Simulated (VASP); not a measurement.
# ZnIr (P-6m2) in VASP: further runs

The runs below take ZnIr through single point, with PBEsol.

Program: VASP 6.6.1. These are calculated values, not measurements. Logs are shortened: lines on timing, memory, paths and dates and some standing lists are left out, and cuts for length are marked.

**1. The cell of the first run**

Symmetry: P-6m2, No. 187, hexagonal system. The conventional cell has a = 2.675 Å, b = 2.675 Å, c = 4.228 Å, α = 90.00°, β = 90.00°, γ = 120.00°. Within 3.5 Å of Zn (site symmetry -6m2) lie 6 Ir at 2.62 Å and 6 Zn at 2.68 Å. Within 3.5 Å of Ir (site symmetry -6m2) lie 6 Zn at 2.62 Å and 6 Ir at 2.68 Å.

**2. Single point, PBEsol (biaxial strain in the a-b plane: -3.0 %)**

INCAR

```
ALGO = Fast ; EDIFF = 1E-6
ENCUT = 520 ; GGA = PS
ISIF = 2 ; ISMEAR = 0
LASPH = True ; LCHARG = False
LREAL = False ; LWAVE = False
NBANDS = 18 ; NELM = 80
PREC = Accurate ; SIGMA = 0.1
```

KPOINTS

```
k-points
0
Gamma
  18 18 10
```

POSCAR

```
ZnIr
1.0
    2.6750132423      0.0000000000      0.0000000000
   -1.3375066212      2.3166294233      0.0000000000
    0.0000000000      0.0000000000      4.2281536134
Zn Ir
1 1
Direct
    0.6666666667      0.3333333333      0.5000000000
    0.0000000000      0.0000000000      0.0000000000
```

Potentials or basis: VASP PAW PBE potentials, release 64 (Zn, Ir).

Command:

```sh
> cat potpaw_PBE.64/Zn/POTCAR potpaw_PBE.64/Ir/POTCAR > POTCAR
> mpirun -np 1 vasp_std > vasp.out
```

OUTCAR:

```text
EDIFF = 1E-6
   ENCUT = 520
   GGA = PS
   ISIF = 2
   ISMEAR = 0
   LASPH = True
   LREAL = False
   NELM = 80
   PREC = Accurate

 ion  position               nearest neighbor table
   1  0.667  0.333  0.500-   2 2.62   2 2.62   2 2.62   2 2.62   2 2.62   2 2.62
   2  0.000  0.000  0.000-   1 2.62   1 2.62   1 2.62   1 2.62   1 2.62   1 2.62

  LATTYP: Found a hexagonal cell.
 ALAT       =     2.6750132423
 C/A-ratio  =     1.5806103486

  Lattice vectors:

 A1 = (   2.6750132423,   0.0000000000,   0.0000000000)
 A2 = (  -1.3375066212,   2.3166294233,   0.0000000000)
 A3 = (   0.0000000000,   0.0000000000,   4.2281536134)

Analysis of symmetry for initial positions (statically):
=====================================================================
 Subroutine PRICEL returns:
 Original cell was already a primitive cell.

 Routine SETGRP: Setting up the symmetry group for a
 hexagonal supercell.

 Subroutine GETGRP returns: Found 12 space group operations
 (whereof 12 operations were pure point group operations)
 out of a pool of 24 trial point group operations.

The static configuration has the point symmetry D_3h.

Analysis of symmetry for dynamics (positions and initial velocities):
=====================================================================
 Subroutine PRICEL returns:
 Original cell was already a primitive cell.

 Routine SETGRP: Setting up the symmetry group for a
 hexagonal supercell.

 Subroutine GETGRP returns: Found 12 space group operations
 (whereof 12 operations were pure point group operations)
 out of a pool of 24 trial point group operations.

The dynamic configuration has the point symmetry D_3h.

 Subroutine INISYM returns: Found 12 space group operations
 (whereof 12 operations are pure point group operations),
 and found     1 'primitive' translations

----------------------------------------------------------------------------------------

                                     Primitive cell

  volume of cell :      26.2019

  direct lattice vectors                    reciprocal lattice vectors
     2.675013242  0.000000000  0.000000000     0.373829925  0.215830808  0.000000000
    -1.337506621  2.316629423  0.000000000     0.000000000  0.431661616  0.000000000
     0.000000000  0.000000000  4.228153613     0.000000000  0.000000000  0.236509855

  length of vectors
     2.675013242  2.675013242  4.228153613     0.431661616  0.431661616  0.236509855

  position of ions in fractional coordinates (direct lattice)
     0.666666667  0.333333333  0.500000000
     0.000000000  0.000000000  0.000000000

  ion indices of the primitive-cell ions
   primitive index   ion index
                 1           1
                 2           2

----------------------------------------------------------------------------------------

 KPOINTS: k-points

Automatic generation of k-mesh.
 Grid dimensions read from file:
 generate k-points for:   18   18   10

 Generating k-lattice:

  Cartesian coordinates                     Fractional coordinates (reciprocal lattice)
     0.020768329  0.011990600  0.000000000     0.055555556 -0.000000000  0.000000000
     0.000000000  0.023981201  0.000000000     0.000000000  0.055555556  0.000000000
     0.000000000  0.000000000  0.023650986     0.000000000  0.000000000  0.100000000

  Length of vectors
     0.023981201  0.023981201  0.023650986

  Shift w.r.t. Gamma in fractional coordinates (k-lattice)
     0.000000000  0.000000000  0.000000000

 Subroutine IBZKPT returns following result:
 ===========================================

 Found    222 irreducible k-points:

 Following reciprocal coordinates:
            Coordinates               Weight
  0.000000  0.000000  0.000000      1.000000
  0.055556 -0.000000  0.000000      6.000000
  0.111111 -0.000000  0.000000      6.000000
  0.166667 -0.000000  0.000000      6.000000
  0.222222 -0.000000  0.000000      6.000000
  0.277778  0.000000  0.000000      6.000000
[... 16 lines left out ...]
  0.333333  0.111111  0.000000     12.000000
  0.388889  0.111111  0.000000     12.000000
 [... further k-points ...]
   k-points           NKPTS =    222   k-points in BZ     NKDIM =    222   number of bands    NBANDS=     18
   number of dos      NEDOS =    301   number of ions     NIONS =      2
   total plane-waves  NPLWV =  12800
   dimension x,y,z NGX =    20 NGY =   20 NGZ =   32
   dimension x,y,z NGXF=    40 NGYF=   40 NGZF=   64
   ions per type =               1   1
   NGX,Y,Z   is equivalent  to a cutoff of  12.43, 12.43, 12.58 a.u.
   NGXF,Y,Z  is equivalent  to a cutoff of  24.86, 24.86, 25.16 a.u.
 SYSTEM =  unknown system
   PREC   = accura    normal or accurate (medium, high low for compatibility)
   ISTART =      0    job   : 0-new  1-cont  2-samecut
   ICHARG =      2    charge: 1-file 2-atom 10-const
   ISPIN  =      1    spin polarized calculation?
   LNONCOLLINEAR =      F non collinear calculations
   LSORBIT =      F    spin-orbit coupling
   LASPH  =      T    aspherical Exc in radial PAW
   ENCUT  =  520.0 eV  38.22 Ry    6.18 a.u.   4.97  4.97  7.86*2*pi/ulx,y,z
   NELM   =     80;   NELMIN=  2; NELMDL= -5     # of ELM steps
   EDIFF  = 0.1E-05   stopping-criterion for ELM
   LREAL  =      F    real-space projection
   EDIFFG = 0.1E-04   stopping-criterion for IOM
   NSW    =      0    number of steps for IOM
   IBRION =     -1    ionic relax: 0-MD 1-quasi-New 2-CG
   NFREE  =      0    steps in history (QN), initial steepest desc. (CG)
   ISIF   =      2    stress and relaxation
   ISYM   =      2    0-nonsym 1-usesym 2-fastsym
   POTIM  = 0.5000    time-step for ionic-motion
   TEBEG  =    0.0;   TEEND  =   0.0 temperature during run
   PSTRESS=    0.0 pullay stress
   NELECT =      21.0000    total number of electrons
   NUPDOWN=      -1.0000    fix difference up-down
   EMIN   =  10.00;   EMAX   =-10.00  energy-range for DOS
   EFERMI =   0.00;   METHOD = LEGACY
   ISMEAR =     0;   SIGMA  =   0.10  broadening in eV -4-tet -1-fermi 0-gaus
   EFERMI_NEDOS =   21; number of points for ismear=-14 and -15
   IALGO  =     68    algorithm
   IMIX   =      4    mixing-type and parameters
     AMIX     =   0.40;   BMIX     =  1.00
     AMIX_MAG =   1.60;   BMIX_MAG =  1.00
  volume/ion in A,a.u.               =      13.10        88.41
  Fermi-wavevector in a.u.,A,eV,Ry     =   1.520677  2.873662 31.462889  2.312457
  Thomas-Fermi vector in A             =   2.629495
   LORBIT       =      0    0 simple, 1 ext, 2 COOP (PROOUT), +10 PAW based schemes
   GGA     = PS    functional components
   LHFCALC =     F    Hartree Fock is set to
   AEXX    =    0.0000 exact exchange contribution
   IVDW    =     0    specifies the selected vdW correction
   LEPSILON=     F    determine dielectric tensor
   LRPA    =     F    only Hartree local field effects (RPA)
 non-spin polarized calculation
 RMM-DIIS sequential band-by-band and
 Gauss-broadening in eV      SIGMA  =   0.10
  energy-cutoff  :      520.00
  volume of cell :       26.20
 maximum number of plane-waves:       732
 NGX is ok and might be reduce to    20
   NGX =  9   NGY =  9   NGZ = 15

 number of electron      21.0000007 magnetization

 Free energy of the ion-electron system (eV)
  ---------------------------------------------------
  ext. energy  EPLUGINS =         0.00000000
  ---------------------------------------------------
  free energy    TOTEN  =       -11.66206601 eV

  energy without entropy =      -11.65293611  energy(sigma->0) =      -11.65750106

 E-fermi :   7.1605     XC(G=0): -13.5570

 val. band max:        7.1596916097   @ k =   0.0000   0.0000   0.4000
 cond. band min:       7.1622171206   @ k =   0.3333   0.1111   0.4000
 fundamental gap:      0.0025255109
 Fermi energy:         7.1604631870

 k-point     1 :       0.0000    0.0000    0.0000
  band No.  band energies     occupation
      1      -4.0531      2.00000
      2      -1.2205      2.00000
      3      -0.2581      2.00000
      4      -0.2581      2.00000
      5       0.1894      2.00000
      6       0.1894      2.00000
[... 10 lines left out ...]
     17      27.1380      0.00000
     18      27.9639      0.00000

 k-point     2 :       0.0556   -0.0000    0.0000
  band No.  band energies     occupation
      1      -3.9456      2.00000
      2      -1.1720      2.00000
      3      -0.2741      2.00000
      4      -0.2363      2.00000
      5       0.1625      2.00000
      6       0.1818      2.00000
[... 10 lines left out ...]
     17      27.2580      0.00000
     18      27.3050      0.00000

 k-point     3 :       0.1111   -0.0000    0.0000
  band No.  band energies     occupation
      1      -3.6309      2.00000
      2      -1.0443      2.00000
      3      -0.3153      2.00000
      4      -0.1729      2.00000
      5       0.0844      2.00000
      6       0.1599      2.00000
[... 10 lines left out ...]
     17      27.1205      0.00000
     18      27.4834      0.00000

 k-point     4 :       0.1667   -0.0000    0.0000
  band No.  band energies     occupation
      1      -3.1325      2.00000
      2      -0.8901      2.00000
      3      -0.3559      2.00000
      4      -0.0745      2.00000
      5      -0.0366      2.00000
      6       0.1263      2.00000
[... 375 lines left out ...]
      4      -0.1505      2.00000
      5      -0.0520      2.00000
      6       0.6845      2.00000
[... 10 lines left out ...]
     17      23.7307      0.00000
     18      25.8475      0.00000

 k-point    23 :       0.3333    0.1111    0.0000
  band No.  band energies     occupation
      1      -1.0057      2.00000
      2      -0.6380      2.00000
      3      -0.6095      2.00000
      4      -0.0872      2.00000
      5       0.0931      2.00000
      6       1.0785      2.00000
[... 10 lines left out ...]
     17      21.5307      0.00000
     18      24.9286      0.00000

 k-point    24 :       0.3889    0.1111    0.0000
  band No.  band energies     occupation
      1      -1.0224      2.00000
      2      -0.7168      2.00000
      3      -0.5667      2.00000
      4      -0.1092      2.00000
      5       0.2396      2.00000
      6       1.2959      2.00000
[... 10 lines left out ...]
     17      20.6775      0.00000
     18      24.3230      0.00000

 [... further k-points ...]

------------------------ aborting loop because EDIFF is reached ----------------------------------------

  FORCE on cell =-STRESS in cart. coord.  units (eV):
  Direction    XX          YY          ZZ          XY          YZ          ZX
  --------------------------------------------------------------------------------------
  -------------------------------------------------------------------------------------
  Total        2.8317098      2.8317098      0.6963152     -0.0000000      0.0000000      0.0000000
  in kB      173.1514233    173.1514233     42.5778001     -0.0000000      0.0000000      0.0000000
  external PRESSURE =     129.6268822 kB  Pullay stress =       0.0000000 kB

 VOLUME and BASIS-vectors are now :
 -----------------------------------------------------------------------------
  energy-cutoff  :      520.00
  volume of cell :       26.20
      direct lattice vectors                 reciprocal lattice vectors
     2.675013242  0.000000000  0.000000000     0.373829925  0.215830808  0.000000000
    -1.337506621  2.316629423  0.000000000     0.000000000  0.431661616  0.000000000
     0.000000000  0.000000000  4.228153613     0.000000000  0.000000000  0.236509855

 POSITION                                       TOTAL-FORCE (eV/Angst)
 -----------------------------------------------------------------------------------
      1.33751      0.77221      2.11408         0.000000      0.000000      0.000000
      0.00000      0.00000      0.00000        -0.000000      0.000000      0.000000
 -----------------------------------------------------------------------------------
    total drift:                                0.000003     -0.000002      0.000000

  FREE ENERGIE OF THE ION-ELECTRON SYSTEM (eV)
  ---------------------------------------------------
  free  energy   TOTEN  =       -11.6620660099 eV

  energy  without entropy=      -11.6529361094  energy(sigma->0) =      -11.65750106
```

Wall time 2.8 min (1 thread of AMD EPYC 7R13, shared host); peak memory 0.2 GiB.

What came out:

```yaml
Free_energy: -11.6621 eV
Pressure: 13.0 GPa
Band_gap_on_the_k_mesh: zero (an odd number of electrons rules out a gap without spin polarisation)
```

Caveat: the cell differs from its parent crystal (biaxial strain in the a-b plane: -3.0 %); the stress differs along the axes, from 4 to 17 GPa; the PAW data sets were made with another functional, which shifts forces and pressure a little; spin-orbit coupling is left out, which moves the levels of the heavy elements.

**3. Single point, PBEsol (biaxial strain in the a-b plane: -3.0 %, then relaxed in part)**

INCAR

```
SYSTEM = ZnIr
ALGO = Normal
EDIFF = 1E-7
ENCUT = 520
GGA = PS
ISIF = 2
ISMEAR = 0
LASPH = .TRUE.
LCHARG = .TRUE.
LELF = .TRUE.
LREAL = .FALSE.
LVHAR = .TRUE.
LWAVE = .FALSE.
NBANDS = 18
NELM = 60
PREC = Accurate
SIGMA = 0.1
```

KPOINTS

```
k-points
0
G
  18 18 10
  0 0 0
```

Changes to POSCAR since step 2:

```diff
@@ -4,3 +4,3 @@
    -1.3375066212      2.3166294233      0.0000000000
-    0.0000000000      0.0000000000      4.2281536134
+    0.0000000000      0.0000000000      4.2610663430
 Zn Ir
```

Potentials or basis: VASP PAW PBE potentials, release 64 (Zn, Ir).

Command:

```sh
> cat potpaw_PBE.64/Zn/POTCAR potpaw_PBE.64/Ir/POTCAR > POTCAR
> mpirun -np 1 vasp_std > vasp.out
```

Wall time 2.5 min (1 thread of AMD EPYC 7R13, shared host); peak memory 0.2 GiB.

The run converged. Its results:

```
Free energy            : -11.6655 eV
Pressure               : 10.9 GPa
Band gap on the k mesh : zero (an odd number of electrons rules out a gap without spin polarisation)
```

Stress tensor (GPa, compression positive):
```
15.76  0.00  0.00
 0.00 15.76  0.00
 0.00  0.00  1.10
```

Levels at points of the mesh, in eV from the Fermi level:
```csv
k point,band 7,band 8,band 9,band 10,band 11,band 12,band 13,band 14
"(0.00, 0.00, 0.00)",-5.72,-2.98,-2.98,-1.57,0.07,0.07,4.73,15.41
"(0.50, 0.00, 0.00)",-4.85,-4.14,-1.86,-0.67,1.88,3.86,6.85,6.90
"(0.00, 0.00, 0.50)",-6.98,-4.05,-2.85,-2.85,0.01,0.01,10.66,14.94
"(0.50, 0.00, 0.50)",-5.16,-1.53,-1.41,-1.22,0.64,1.89,4.19,7.14
```

Caveat: the cell differs from its parent crystal (biaxial strain in the a-b plane: -3.0 %, then relaxed in part); the stress differs along the axes, from 1 to 16 GPa; the PAW data sets were made with another functional, which shifts forces and pressure a little; spin-orbit coupling is left out, which moves the levels of the heavy elements.

**4. Single point, PBEsol (biaxial strain in the a-b plane: -2.0 %)**

INCAR

```
SYSTEM = ZnIr
  PREC = Accurate
  ENCUT = 520
  EDIFF = 1E-7
  ISMEAR = 0
  SIGMA = 0.1
  LREAL = .FALSE.
  LASPH = .TRUE.
  NELM = 60
  ALGO = Normal
  ISIF = 2
  LWAVE = .FALSE.
  LCHARG = .FALSE.
  GGA = PS
  NBANDS = 18
```

KPOINTS

```
regular mesh
0
G
  18 18 10
  0 0 0
```

POSCAR

```
ZnIr
1.0
    2.7025906984      0.0000000000      0.0000000000
   -1.3512953492      2.3405122009      0.0000000000
    0.0000000000      0.0000000000      4.2032332581
Zn Ir
1 1
Direct
    0.6666666667      0.3333333333      0.5000000000
    0.0000000000      0.0000000000      0.0000000000
```

Command:

```sh
> cat potpaw_PBE.64/Zn/POTCAR potpaw_PBE.64/Ir/POTCAR > POTCAR
> mpirun -np 1 vasp_std > vasp.out
```

Run time: 2.7 min. Hardware: 1 thread of AMD EPYC 7R13, shared host; peak memory 0.2 GiB.

Results (log left out):

```yaml
Free_energy: -11.7065 eV
Pressure: 8.4 GPa
Band_gap_on_the_k_mesh: zero (an odd number of electrons rules out a gap without spin polarisation)
```

Stress tensor (GPa, compression positive):
```
11.13  0.00  0.00
 0.00 11.13  0.00
 0.00  0.00  3.07
```

Levels at points of the mesh, in eV from the Fermi level:
```tsv
k point	band 6	band 7	band 8	band 9	band 10	band 11	band 12	band 13	band 14	band 15
(0.00, 0.00, 0.00)	-6.90	-5.47	-2.89	-2.89	-1.26	0.03	0.03	5.16	15.27	17.79
(0.50, 0.00, 0.00)	-6.02	-4.68	-4.05	-1.92	-0.64	1.76	3.88	7.01	7.08	9.97
(0.00, 0.00, 0.50)	-6.92	-6.92	-3.79	-2.74	-2.74	-0.04	-0.04	11.19	15.11	15.89
(0.50, 0.00, 0.50)	-6.16	-5.09	-1.46	-1.33	-1.26	0.64	1.77	4.40	6.91	13.49
```

Caveat: the cell differs from its parent crystal (biaxial strain in the a-b plane: -2.0 %); the stress differs along the axes, from 3 to 11 GPa; the PAW data sets were made with another functional, which shifts forces and pressure a little; spin-orbit coupling is left out, which moves the levels of the heavy elements.

**5. The runs side by side**

| cell | gap on the mesh (eV) | pressure (GPa) |
| --- | --- | --- |
| a = 2.675, b = 2.675, c = 4.228 Å, angles 90.0, 90.0, 120.0°, 2 atoms | none | 13.0 |
| a = 2.675, b = 2.675, c = 4.261 Å, angles 90.0, 90.0, 120.0°, 2 atoms | none | 10.9 |
| a = 2.703, b = 2.703, c = 4.203 Å, angles 90.0, 90.0, 120.0°, 2 atoms | none | 8.4 |

Alike in all rows: task single point; level PBEsol; potentials or basis VASP PAW PBE potentials, release 64 (Zn, Ir); no spin polarisation; k mesh 18 × 18 × 10; cutoff (eV) 520; smearing gaussian 0.1 eV.

Caveats: the PAW data sets were made with another functional, which shifts forces and pressure a little; spin-orbit coupling is left out, which moves the levels of the heavy elements; the stress differs along the axes, from 4 to 17 GPa (at least some runs); the stress differs along the axes, from 1 to 16 GPa (at least some runs); the stress differs along the axes, from 3 to 11 GPa (at least some runs).

Absolute energies hang on the potentials; compare differences alone.
